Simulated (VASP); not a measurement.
# FeB2 (P6/mmm) in VASP: a series of runs, part 2 of 2

VASP 6.6.1. The steps go on from the part before.

## 3. Single point, r2SCAN, collinear spin, ferromagnetic start

INCAR

```
ADDGRID = False
ALGO = Normal
EDIFF = 1E-6
ENCUT = 460
ISIF = 2
ISMEAR = 0
ISPIN = 2
LASPH = True
LCHARG = False
LMAXMIX = 4
LMIXTAU = True
LORBIT = 11
LREAL = False
LWAVE = False
MAGMOM = 3 0 0
METAGGA = R2SCAN
NELM = 100
PREC = Accurate
SIGMA = 0.01
```

KPOINTS

```
k-points
0
Gamma
  4 4 4
```

POSCAR

```
FeB2
1.0
    3.0450000000      0.0000000000      0.0000000000
   -1.5225000000      2.6370473545      0.0000000000
    0.0000000000      0.0000000000      3.0350000000
Fe B
1 2
Direct
    0.0000000000      0.0000000000      0.0000000000
    0.6666666667      0.3333333333      0.5000000000
    0.3333333333      0.6666666667      0.5000000000
```

Potentials or basis: VASP PAW PBE potentials, release 64 (Fe, B).

Launch:

```
$ cat potpaw_PBE.64/Fe/POTCAR potpaw_PBE.64/B/POTCAR > POTCAR
$ mpirun -np 1 vasp_std > vasp.out
```

OUTCAR:

```text
EDIFF = 1E-6
   ENCUT = 460
   ISIF = 2
   ISMEAR = 0
   ISPIN = 2
   LASPH = True
   LORBIT = 11
   LREAL = False
   METAGGA = R2SCAN
   NELM = 100
   PREC = Accurate

 Found     12 irreducible k-points:

 Following reciprocal coordinates:
            Coordinates               Weight
  0.000000  0.000000  0.000000      1.000000
  0.250000 -0.000000  0.000000      6.000000
  0.500000 -0.000000  0.000000      3.000000
  0.250000  0.250000  0.000000      6.000000
  0.000000  0.000000  0.250000      2.000000
  0.250000 -0.000000  0.250000     12.000000
   k-points           NKPTS =     12   k-points in BZ     NKDIM =     12   number of bands    NBANDS=     13
   number of dos      NEDOS =    301   number of ions     NIONS =      3
   total plane-waves  NPLWV =  13824
   dimension x,y,z NGX =    24 NGY =   24 NGZ =   24
   dimension x,y,z NGXF=    48 NGYF=   48 NGZF=   48
   ions per type =               1   2
   NGX,Y,Z   is equivalent  to a cutoff of  13.10, 13.10, 13.15 a.u.
   NGXF,Y,Z  is equivalent  to a cutoff of  26.21, 26.21, 26.29 a.u.
 SYSTEM =  unknown system
   PREC   = accura    normal or accurate (medium, high low for compatibility)
   ISTART =      0    job   : 0-new  1-cont  2-samecut
   ICHARG =      2    charge: 1-file 2-atom 10-const
   ISPIN  =      2    spin polarized calculation?
   LNONCOLLINEAR =      F non collinear calculations
   LSORBIT =      F    spin-orbit coupling
   LASPH  =      T    aspherical Exc in radial PAW
   ENCUT  =  460.0 eV  33.81 Ry    5.81 a.u.   5.33  5.33  5.31*2*pi/ulx,y,z
   NELM   =    100;   NELMIN=  2; NELMDL= -5     # of ELM steps
   EDIFF  = 0.1E-05   stopping-criterion for ELM
   LREAL  =      F    real-space projection
   EDIFFG = 0.1E-04   stopping-criterion for IOM
   NSW    =      0    number of steps for IOM
   IBRION =     -1    ionic relax: 0-MD 1-quasi-New 2-CG
   NFREE  =      0    steps in history (QN), initial steepest desc. (CG)
   ISIF   =      2    stress and relaxation
   ISYM   =      2    0-nonsym 1-usesym 2-fastsym
   POTIM  = 0.5000    time-step for ionic-motion
   TEBEG  =    0.0;   TEEND  =   0.0 temperature during run
   PSTRESS=    0.0 pullay stress
   NELECT =      14.0000    total number of electrons
   NUPDOWN=      -1.0000    fix difference up-down
   EMIN   =  10.00;   EMAX   =-10.00  energy-range for DOS
   EFERMI =   0.00;   METHOD = LEGACY
   ISMEAR =     0;   SIGMA  =   0.01  broadening in eV -4-tet -1-fermi 0-gaus
   EFERMI_NEDOS =   21; number of points for ismear=-14 and -15
   IALGO  =     38    algorithm
[... 134 lines left out ...]
     12      17.3912      0.00000
     13      19.3949      0.00000

 [... further k-points ...]

 spin component 2

 k-point     1 :       0.0000    0.0000    0.0000
  band No.  band energies     occupation
      1      -7.7353      1.00000
      2       4.5430      1.00000
      3       4.5430      1.00000
      4       5.0682      1.00000
      5       5.6445      1.00000
      6       7.5418      1.00000
      7       7.5418      1.00000
      8      10.5272      0.00000
      9      10.5272      0.00000
     10      12.8170      0.00000
     11      12.8170      0.00000
     12      14.5058      0.00000
     13      16.0400      0.00000
[... 66 lines left out ...]
  band No.  band energies     occupation
      1      -5.7399      1.00000
      2       1.7593      1.00000
      3       2.1554      1.00000
      4       3.9884      1.00000
      5       5.8224      1.00000
      6       7.2892      1.00000
      7       8.4807      0.00000
      8       9.3931      0.00000
      9       9.4260      0.00000
     10      13.4813      0.00000
     11      14.6009      0.00000
     12      18.0235      0.00000
     13      19.6798      0.00000

 [... further k-points ...]
[... 5 lines left out ...]
  --------------------------------------------------------------------------------------
  -------------------------------------------------------------------------------------
  Total       -1.6548110     -1.6548110     -0.3946059      0.0000000     -0.0000000      0.0000000
  in kB     -108.7915245   -108.7915245    -25.9424083      0.0000000     -0.0000000      0.0000000
  external PRESSURE =     -81.1751524 kB  Pullay stress =       0.0000000 kB

 VOLUME and BASIS-vectors are now :
 -----------------------------------------------------------------------------
  energy-cutoff  :      460.00
  volume of cell :       24.37
      direct lattice vectors                 reciprocal lattice vectors
     3.045000000  0.000000000  0.000000000     0.328407225  0.189606000  0.000000000
    -1.522500000  2.637047354  0.000000000     0.000000000  0.379211999  0.000000000
     0.000000000  0.000000000  3.035000000     0.000000000  0.000000000  0.329489292

 POSITION                                       TOTAL-FORCE (eV/Angst)
 -----------------------------------------------------------------------------------
      0.00000      0.00000      0.00000         0.000000      0.000000      0.000000
      1.52250      0.87902      1.51750        -0.000000      0.000000      0.000000
     -0.00000      1.75803      1.51750         0.000000      0.000000      0.000000
 -----------------------------------------------------------------------------------
    total drift:                               -0.000000      0.000000      0.000000

  FREE ENERGIE OF THE ION-ELECTRON SYSTEM (eV)
  ---------------------------------------------------
  free  energy   TOTEN  =       -29.0222063086 eV

  energy  without entropy=      -29.0219652737  energy(sigma->0) =      -29.02208579

 total charge

# of ion       s       p       d       tot
------------------------------------------
    1        0.347   0.527   6.308   7.181
    2        0.686   1.269   0.000   1.955
    3        0.686   1.269   0.000   1.955
--------------------------------------------------
tot          1.720   3.064   6.308  11.091

 magnetization (x)

# of ion       s       p       d       tot
------------------------------------------
    1        0.020   0.002   2.683   2.704
    2        0.027   0.058   0.000   0.085
    3        0.027   0.058   0.000   0.085
--------------------------------------------------
tot          0.073   0.118   2.683   2.874
```

OSZICAR:

```text
N       E                     dE             d eps       ncg     rms          rms(c)
DAV:   1     0.409638234087E+02    0.40964E+02   -0.63600E+03   648   0.108E+03
DAV:   2    -0.325596515673E+02   -0.73523E+02   -0.64627E+02   684   0.219E+02
DAV:   3    -0.356757939382E+02   -0.31161E+01   -0.30067E+01   764   0.519E+01
DAV:   4    -0.357209512206E+02   -0.45157E-01   -0.45016E-01   722   0.573E+00
DAV:   5    -0.357216296218E+02   -0.67840E-03   -0.67834E-03   807   0.721E-01    0.206E+01
DAV:   6    -0.356257500168E+02    0.95880E-01   -0.68463E+01   714   0.148E+02    0.363E+01
DAV:   7    -0.288949290132E+02    0.67308E+01   -0.39504E+01   718   0.112E+02    0.835E+00
DAV:   8    -0.290493697195E+02   -0.15444E+00   -0.10903E+00   728   0.112E+01    0.318E+00
DAV:   9    -0.290142191649E+02    0.35151E-01   -0.14544E-01   752   0.514E+00    0.122E+00
DAV:  10    -0.290220975417E+02   -0.78784E-02   -0.50582E-02   858   0.330E+00    0.711E-01
DAV:  11    -0.290212560973E+02    0.84144E-03   -0.11044E-02   747   0.195E+00    0.292E-01
DAV:  12    -0.290221122956E+02   -0.85620E-03   -0.18936E-03   694   0.609E-01    0.102E-01
DAV:  13    -0.290221899407E+02   -0.77645E-04   -0.15403E-04   697   0.125E-01    0.445E-02
DAV:  14    -0.290222037633E+02   -0.13823E-04   -0.32525E-05   800   0.624E-02    0.165E-02
DAV:  15    -0.290222055994E+02   -0.18361E-05   -0.46114E-06   735   0.288E-02    0.823E-03
DAV:  16    -0.290222063086E+02   -0.70922E-06   -0.95635E-07   387   0.149E-02
   1 F= -.29022206E+02 E0= -.29022086E+02  d E =-.241035E-03  mag=     2.8124
```

stdout:

```text
POSCAR found type information on POSCAR FeB
 POSCAR found :  2 types and       3 ions
 scaLAPACK will be used
 -----------------------------------------------------------------------------
|                                                                             |
|                                                                             |
|     You enforced a specific xc type in the INCAR file but a different       |
|     I HOPE YOU KNOW WHAT YOU ARE DOING!                                     |
|                                                                             |
 -----------------------------------------------------------------------------

 LDA part: xc-table for (None), standard interpolation
 POSCAR, INCAR and KPOINTS ok, starting setup
 FFT: planning ... GRIDC
 FFT: planning ... GRID_SOFT
 FFT: planning ... GRID
 WAVECAR not read
 entering main loop
```

Wall time 24 s (1 thread of Intel Xeon Platinum 8559C (Emerald Rapids), shared host); peak memory 0.14 GiB.

These settings aren't checked as converged: the numbers below hold their error.

What came out:

```
Free energy                                           : -29.0222 eV
Pressure                                              : -8.1 GPa
Band gap on the k mesh                                : none (metal or under the smearing width)
Net moment                                            : 2.81 μB per cell
Site moments                                          : Fe +2.70; B +0.09 μB
Valence electrons inside the program's atomic spheres : Fe 7.18; B 1.96
```

Caveat: the k mesh is coarse (spacing up to 0.60 Å⁻¹), so the values aren't converged; the PAW data sets were made with another functional, which shifts forces and pressure a little; a cell with one magnetic atom can't hold antiferromagnetic order, which such compounds often take.

## 4. Single point, r2SCAN, collinear spin, ferromagnetic start

Edit INCAR of step 3 so:

```diff
@@ -17,3 +17,3 @@
 NELM = 100
-PREC = Accurate
-SIGMA = 0.01
+PREC = Low
+SIGMA = 0.05
```

KPOINTS is that of step 3.

POSCAR is that of step 3.

Potentials or basis: VASP PAW PBE potentials, release 64 (Fe, B).

Launch:

```
$ cat potpaw_PBE.64/Fe/POTCAR potpaw_PBE.64/B/POTCAR > POTCAR
$ mpirun -np 1 vasp_std > vasp.out
```

OUTCAR:

```text
EDIFF = 1E-6
   ENCUT = 460
   ISIF = 2
   ISMEAR = 0
   ISPIN = 2
   LASPH = True
   LORBIT = 11
   LREAL = False
   METAGGA = R2SCAN
   NELM = 100
   PREC = Low

 Found     12 irreducible k-points:

 Following reciprocal coordinates:
            Coordinates               Weight
  0.000000  0.000000  0.000000      1.000000
  0.250000 -0.000000  0.000000      6.000000
  0.500000 -0.000000  0.000000      3.000000
  0.250000  0.250000  0.000000      6.000000
  0.000000  0.000000  0.250000      2.000000
  0.250000 -0.000000  0.250000     12.000000
[... 286 lines left out ...]
  energy-cutoff  :      460.00
  volume of cell :       24.37
      direct lattice vectors                 reciprocal lattice vectors
     3.045000000  0.000000000  0.000000000     0.328407225  0.189606000  0.000000000
    -1.522500000  2.637047354  0.000000000     0.000000000  0.379211999  0.000000000
     0.000000000  0.000000000  3.035000000     0.000000000  0.000000000  0.329489292

 POSITION                                       TOTAL-FORCE (eV/Angst)
 -----------------------------------------------------------------------------------
      0.00000      0.00000      0.00000         0.000000      0.000000      0.000000
      1.52250      0.87902      1.51750        -0.000000      0.000000      0.000000
     -0.00000      1.75803      1.51750         0.000000     -0.000000     -0.000000
 -----------------------------------------------------------------------------------
    total drift:                               -0.000000      0.000000     -0.000000

  FREE ENERGIE OF THE ION-ELECTRON SYSTEM (eV)
  ---------------------------------------------------
  free  energy   TOTEN  =       -29.0132194933 eV

  energy  without entropy=      -29.0120036407  energy(sigma->0) =      -29.01261157

 total charge

# of ion       s       p       d       tot
------------------------------------------
    1        0.347   0.527   6.307   7.181
    2        0.686   1.269   0.000   1.955
    3        0.686   1.269   0.000   1.955
--------------------------------------------------
tot          1.719   3.065   6.307  11.091

 magnetization (x)

# of ion       s       p       d       tot
------------------------------------------
    1        0.020   0.002   2.683   2.705
    2        0.027   0.058   0.000   0.085
    3        0.027   0.058   0.000   0.085
--------------------------------------------------
tot          0.073   0.118   2.683   2.874
```

OSZICAR:

```text
N       E                     dE             d eps       ncg     rms          rms(c)
DAV:   1     0.409774883211E+02    0.40977E+02   -0.63602E+03   648   0.108E+03
DAV:   2    -0.325538658678E+02   -0.73531E+02   -0.64685E+02   684   0.220E+02
DAV:   3    -0.356699352041E+02   -0.31161E+01   -0.30163E+01   764   0.520E+01
DAV:   4    -0.357151134163E+02   -0.45178E-01   -0.45094E-01   722   0.574E+00
DAV:   5    -0.357157924634E+02   -0.67905E-03   -0.67898E-03   789   0.723E-01    0.206E+01
DAV:   6    -0.357661164175E+02   -0.50324E-01   -0.69986E+01   714   0.149E+02    0.366E+01
DAV:   7    -0.288702187873E+02    0.68959E+01   -0.40080E+01   723   0.112E+02    0.809E+00
DAV:   8    -0.290369470908E+02   -0.16673E+00   -0.10942E+00   728   0.112E+01    0.328E+00
DAV:   9    -0.290039706172E+02    0.32976E-01   -0.16490E-01   744   0.559E+00    0.131E+00
DAV:  10    -0.290125372462E+02   -0.85666E-02   -0.49492E-02   898   0.311E+00    0.591E-01
DAV:  11    -0.290124762040E+02    0.61042E-04   -0.60231E-03   743   0.132E+00    0.184E-01
DAV:  12    -0.290131438253E+02   -0.66762E-03   -0.10971E-03   696   0.387E-01    0.901E-02
DAV:  13    -0.290132041870E+02   -0.60362E-04   -0.13153E-04   705   0.119E-01    0.365E-02
DAV:  14    -0.290132172398E+02   -0.13053E-04   -0.18283E-05   793   0.648E-02    0.136E-02
DAV:  15    -0.290132189299E+02   -0.16901E-05   -0.44763E-06   759   0.310E-02    0.725E-03
DAV:  16    -0.290132194933E+02   -0.56334E-06   -0.14263E-06   523   0.192E-02
   1 F= -.29013219E+02 E0= -.29012612E+02  d E =-.121585E-02  mag=     2.8123
```

It took 22 s on 1 thread of Intel Xeon Platinum 8559C (Emerald Rapids), shared host; peak memory 0.11 GiB.

The run converged, but some of its settings lie outside the range that counts as converged, so its numbers aren't taken as properties of the crystal.

What came out:

```
Free energy                                           : -29.0132 eV
Pressure                                              : -8.2 GPa
Band gap on the k mesh                                : none (metal or under the smearing width)
Net moment                                            : 2.81 μB per cell
Site moments                                          : Fe +2.71; B +0.09 μB
Valence electrons inside the program's atomic spheres : Fe 7.18; B 1.96
```

Caveat: the k mesh is coarse (spacing up to 0.60 Å⁻¹), so the values aren't converged; the PAW data sets were made with another functional, which shifts forces and pressure a little; a cell with one magnetic atom can't hold antiferromagnetic order, which such compounds often take.

## 5. The reference run

An earlier run on the cell as given: functional PBE; potentials or basis VASP PAW PBE potentials, release 64 (Fe, B); cutoff 520 eV; k mesh 10 × 10 × 9; occupations fermi-dirac, width 0.05 eV; collinear spin, ferromagnetic start; starting moments [3.0, 0.0, 0.0] μB.

- Pressure: -11.4 GPa
- Band gap on the k mesh: none (metal or under the smearing width)
- Net moment: 2.31 μB per cell
- Site moments: Fe +2.16; B +0.07 μB
- Valence electrons inside the program's atomic spheres: Fe 7.21; B 1.93
